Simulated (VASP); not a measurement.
# GaSb (P1) in VASP: single point with PBEsol

Aim: the single point of GaSb with PBEsol.

Everything below comes from runs of VASP 6.6.1. Logs are shortened: lines on timing, memory, paths and dates and some standing lists are left out, and cuts for length are marked.

## 1. The cell of the first run

The typed cell holds 16 atoms: a = 8.822 Å, b = 8.822 Å, c = 8.822 Å, α = 60.00°, β = 60.00°, γ = 60.00°.

## 2. Single point, PBEsol

The input, INCAR:

```
SYSTEM = GaSb
ALGO     = Normal         ! electronic algorithm
EDIFF    = 1E-6           ! SCF threshold, eV
ENCUT    = 520            ! plane-wave cutoff, eV
GGA      = PS             ! functional
ISIF     = 2              ! what is computed and relaxed
ISMEAR   = -1             ! smearing method
LASPH    = .True.         ! aspherical terms in the spheres
LCHARG   = .False.        ! write CHGCAR
LREAL    = Auto         
LWAVE    = .False.        ! write WAVECAR
NBANDS   = 86             ! bands
NELM     = 100            ! most SCF steps
PREC     = Accurate       ! precision mode
SIGMA    = 0.1551         ! smearing width, eV
```

The input, KPOINTS:

```
Automatic mesh
0
Gamma
  2 2 2
  0.5 0.5 0.5
```

The input, POSCAR:

```
GaSb
1.0
   -6.2379912476      6.2379912476      0.0000000000
   -6.2379912476      0.0000000000      6.2379912476
    0.0000000000      6.2379912476      6.2379912476
Ga Sb
8 8
Direct
   -0.0041368285      0.0180159759     -0.0000568292
    0.5024349788      0.0111271397     -0.0134891180
   -0.0035289405      0.5224179340     -0.0144053585
   -0.0041188740     -0.0225520515      0.4992500593
    0.5155675717      0.4912558993     -0.0211819791
    0.5138871430      0.0051825177      0.5049608720
    0.0275896508      0.4990423802      0.4858253049
    0.5159454979      0.4930515895      0.4940900648
    0.6181865038      0.6206845836      0.1363841285
    0.1153760837      0.6372852802      0.1236070987
    0.6310727835      0.1138953987      0.1194656213
    0.6203180393      0.6225360610      0.6404137713
    0.0990580101      0.1587206459      0.1227526570
    0.1167478393      0.6229526214      0.6187240166
    0.6516871920      0.1085827109      0.6117603967
    0.1111114095      0.1052979996      0.6641173153
```

Potentials or basis: VASP PAW PBE potentials, release 64 (Ga_d, Sb).

Started as:

```console
$ cat potpaw_PBE.64/Ga_d/POTCAR potpaw_PBE.64/Sb/POTCAR > POTCAR
$ mpirun -np 1 vasp_std > vasp.out
```

OUTCAR:

```text
SYSTEM = GaSb
   EDIFF = 1E-6
   ENCUT = 520
   GGA = PS
   ISIF = 2
   ISMEAR = -1
   LASPH = .True.
   LREAL = Auto
   NELM = 100
   PREC = Accurate

 ion  position               nearest neighbor table
   1  0.996  0.018  1.000-  16 2.43  11 2.64  13 2.65  10 2.74
   2  0.502  0.011  0.987-  11 2.63  15 2.71   9 2.82  13 2.91
   3  0.996  0.522  0.986-  13 2.62  14 2.65  10 2.68   9 2.73
   4  0.996  0.977  0.499-  15 2.48  14 2.55  13 2.75  16 2.95
   5  0.516  0.491  0.979-  12 2.44  11 2.72   9 2.82  10 2.89
   6  0.514  0.005  0.505-  15 2.51  12 2.76  11 2.79  16 2.91
[... 8 lines left out ...]
  15  0.652  0.109  0.612-   4 2.48   6 2.51   2 2.71   8 2.77
  16  0.111  0.105  0.664-   1 2.43   7 2.87   6 2.91   4 2.95

  LATTYP: Found a face centered cubic cell.
 ALAT       =    12.4759824952

  Lattice vectors:

 A1 = (  -6.2379912476,   6.2379912476,   0.0000000000)
 A2 = (  -6.2379912476,   0.0000000000,   6.2379912476)
 A3 = (   0.0000000000,   6.2379912476,   6.2379912476)

Analysis of symmetry for initial positions (statically):
=====================================================================
 Subroutine PRICEL returns:
 Original cell was already a primitive cell.

 Routine SETGRP: Setting up the symmetry group for a
 face centered cubic supercell.

 Subroutine GETGRP returns: Found  1 space group operations
 (whereof  1 operations were pure point group operations)
 out of a pool of 48 trial point group operations.

The static configuration has the point symmetry C_1 .

Analysis of symmetry for dynamics (positions and initial velocities):
=====================================================================
 Subroutine PRICEL returns:
 Original cell was already a primitive cell.

 Routine SETGRP: Setting up the symmetry group for a
 face centered cubic supercell.

 Subroutine GETGRP returns: Found  1 space group operations
 (whereof  1 operations were pure point group operations)
 out of a pool of 48 trial point group operations.

The dynamic configuration has the point symmetry C_1 .

 Subroutine INISYM returns: Found  1 space group operations
 (whereof  1 operations are pure point group operations),
 and found     1 'primitive' translations

----------------------------------------------------------------------------------------

                                     Primitive cell

[... 113 lines left out ...]
   IBRION =     -1    ionic relax: 0-MD 1-quasi-New 2-CG
   NFREE  =      0    steps in history (QN), initial steepest desc. (CG)
   ISIF   =      2    stress and relaxation
   ISYM   =      2    0-nonsym 1-usesym 2-fastsym
   POTIM  = 0.5000    time-step for ionic-motion
   TEBEG  =    0.0;   TEEND  =   0.0 temperature during run
   PSTRESS=    0.0 pullay stress
   NELECT =     144.0000    total number of electrons
   NUPDOWN=      -1.0000    fix difference up-down
   EMIN   =  10.00;   EMAX   =-10.00  energy-range for DOS
   EFERMI =   0.00;   METHOD = LEGACY
   ISMEAR =    -1;   SIGMA  =   0.16  broadening in eV -4-tet -1-fermi 0-gaus
   EFERMI_NEDOS =   21; number of points for ismear=-14 and -15
   IALGO  =     38    algorithm
   IMIX   =      4    mixing-type and parameters
     AMIX     =   0.40;   BMIX     =  1.00
     AMIX_MAG =   1.60;   BMIX_MAG =  1.00
  volume/ion in A,a.u.               =      30.34       204.76
  Fermi-wavevector in a.u.,A,eV,Ry     =   1.091794  2.063192 16.218352  1.192015
  Thomas-Fermi vector in A             =   2.228047
   LORBIT       =      0    0 simple, 1 ext, 2 COOP (PROOUT), +10 PAW based schemes
   GGA     = PS    functional components
   LHFCALC =     F    Hartree Fock is set to
   AEXX    =    0.0000 exact exchange contribution
   IVDW    =     0    specifies the selected vdW correction
   LEPSILON=     F    determine dielectric tensor
   LRPA    =     F    only Hartree local field effects (RPA)
 non-spin polarized calculation
  energy-cutoff  :      520.00
  volume of cell :      485.47
 maximum number of plane-waves:     13077
 NGX is ok and might be reduce to    70
   NGX = 33   NGY = 33   NGZ = 33

 number of electron     144.0000005 magnetization

 Free energy of the ion-electron system (eV)
  ---------------------------------------------------
  ext. energy  EPLUGINS =         0.00000000
  ---------------------------------------------------
  free energy    TOTEN  =       -63.17594217 eV

  energy without entropy =      -63.02961320  energy(sigma->0) =      -63.10277768

 E-fermi :   4.2976     XC(G=0):  -9.0178

 val. band max:        4.2544924092   @ k =   0.2500   0.2500   0.2500
 cond. band min:       4.3613257485   @ k =   0.0000   0.2500   0.0000
 fundamental gap:      0.1068333393
 Fermi energy:         4.2975990820

 k-point     1 :       0.2500    0.2500    0.2500
  band No.  band energies     occupation
      1     -11.0087      2.00000
      2     -10.9683      2.00000
      3     -10.9363      2.00000
      4     -10.9177      2.00000
      5     -10.9136      2.00000
      6     -10.9030      2.00000
[... 1381 lines left out ...]
     83       7.2288      0.00000
     84       7.4171      0.00000
 [bands above 84 left out]

------------------------ aborting loop because EDIFF is reached ----------------------------------------

  FORCE on cell =-STRESS in cart. coord.  units (eV):
  Direction    XX          YY          ZZ          XY          YZ          ZX
  --------------------------------------------------------------------------------------
  -------------------------------------------------------------------------------------
  Total       -4.2979108     -3.4928365     -3.6229953      1.6376161      4.8156562      1.1434665
  in kB      -14.1841627    -11.5272195    -11.9567756      5.4045358     15.8928499      3.7737207
  external PRESSURE =     -12.5560526 kB  Pullay stress =       0.0000000 kB

 VOLUME and BASIS-vectors are now :
 -----------------------------------------------------------------------------
  energy-cutoff  :      520.00
  volume of cell :      485.47
      direct lattice vectors                 reciprocal lattice vectors
    -6.237991248  6.237991248  0.000000000    -0.080154008  0.080154008 -0.080154008
    -6.237991248  0.000000000  6.237991248    -0.080154008 -0.080154008  0.080154008
     0.000000000  6.237991248  6.237991248     0.080154008  0.080154008  0.080154008

 POSITION                                       TOTAL-FORCE (eV/Angst)
 -----------------------------------------------------------------------------------
     -6.32457     12.44982      6.35002         0.994114      1.110934      0.798457
     -3.20360      9.28803      6.22326         0.909917     -0.158421     -0.079222
     -9.47482     12.36411      9.40697         0.323892     -0.162915      0.586664
    -12.30961      9.32662      9.21163        -1.753851      0.599146      0.057160
     -6.28056      9.32196      9.17031         1.207540      1.086647      1.546764
     -3.23795      6.35557      3.18227         1.335069     -1.090888     -0.600505
[... 8 lines left out ...]
     -4.74256      7.88138      4.49349         0.147327     -0.382656      1.904743
     -1.34996      4.83587      4.79961        -1.872911     -1.628439     -1.891790
 -----------------------------------------------------------------------------------
    total drift:                                0.007212     -0.000960      0.003978

  FREE ENERGIE OF THE ION-ELECTRON SYSTEM (eV)
  ---------------------------------------------------
  free  energy   TOTEN  =       -63.1759421692 eV

  energy  without entropy=      -63.0296131964  energy(sigma->0) =      -63.10277768
```

Wall time 15 min (1 thread of Intel Xeon 6975P-C (Granite Rapids), shared host); peak memory 0.89 GiB.

What came out:

```yaml
Free_energy: -63.1759 eV
Pressure: -1.3 GPa
Largest_force: 3.121 eV/Å
Band_gap_on_the_k_mesh: zero (bands 72 and 73 overlap by 0.02 eV)
```

Forces in eV/Å, atoms in the order of the input:
```
Ga   0.994  1.111  0.798
Ga   0.910 -0.158 -0.079
Ga   0.324 -0.163  0.587
Ga  -1.754  0.599  0.057
Ga   1.208  1.087  1.547
Ga   1.335 -1.091 -0.601
Ga   1.866 -0.533 -0.426
Ga   0.461  0.299  0.602
Sb  -0.627 -0.952 -0.541
Sb  -0.649  0.229 -0.498
Sb   0.035  0.084  0.835
Sb  -1.533 -0.986 -1.439
Sb  -0.099  1.067 -0.725
Sb  -0.745  1.419 -0.130
Sb   0.147 -0.383  1.905
Sb  -1.873 -1.628 -1.892
```

Stress tensor (GPa, compression positive):
```
-1.42  0.54  0.38
 0.54 -1.15  1.59
 0.38  1.59 -1.20
```

Levels at points of the mesh, in eV from the Fermi level:
```
           k point  band 69  band 70  band 71  band 72  band 73  band 74  band 75  band 76
(0.25, 0.25, 0.25)    -1.23    -0.79    -0.54    -0.04     0.16     0.60     0.75     0.80
```

Caveat: the k points lie up to 0.44 Å⁻¹ apart; the atoms stand as in a frame of molecular dynamics; semilocal functionals underestimate gaps, so a narrow gap can read as zero; the PAW data sets were made with another functional, which shifts forces and pressure a little; spin-orbit coupling is left out, which moves the levels of the heavy elements.
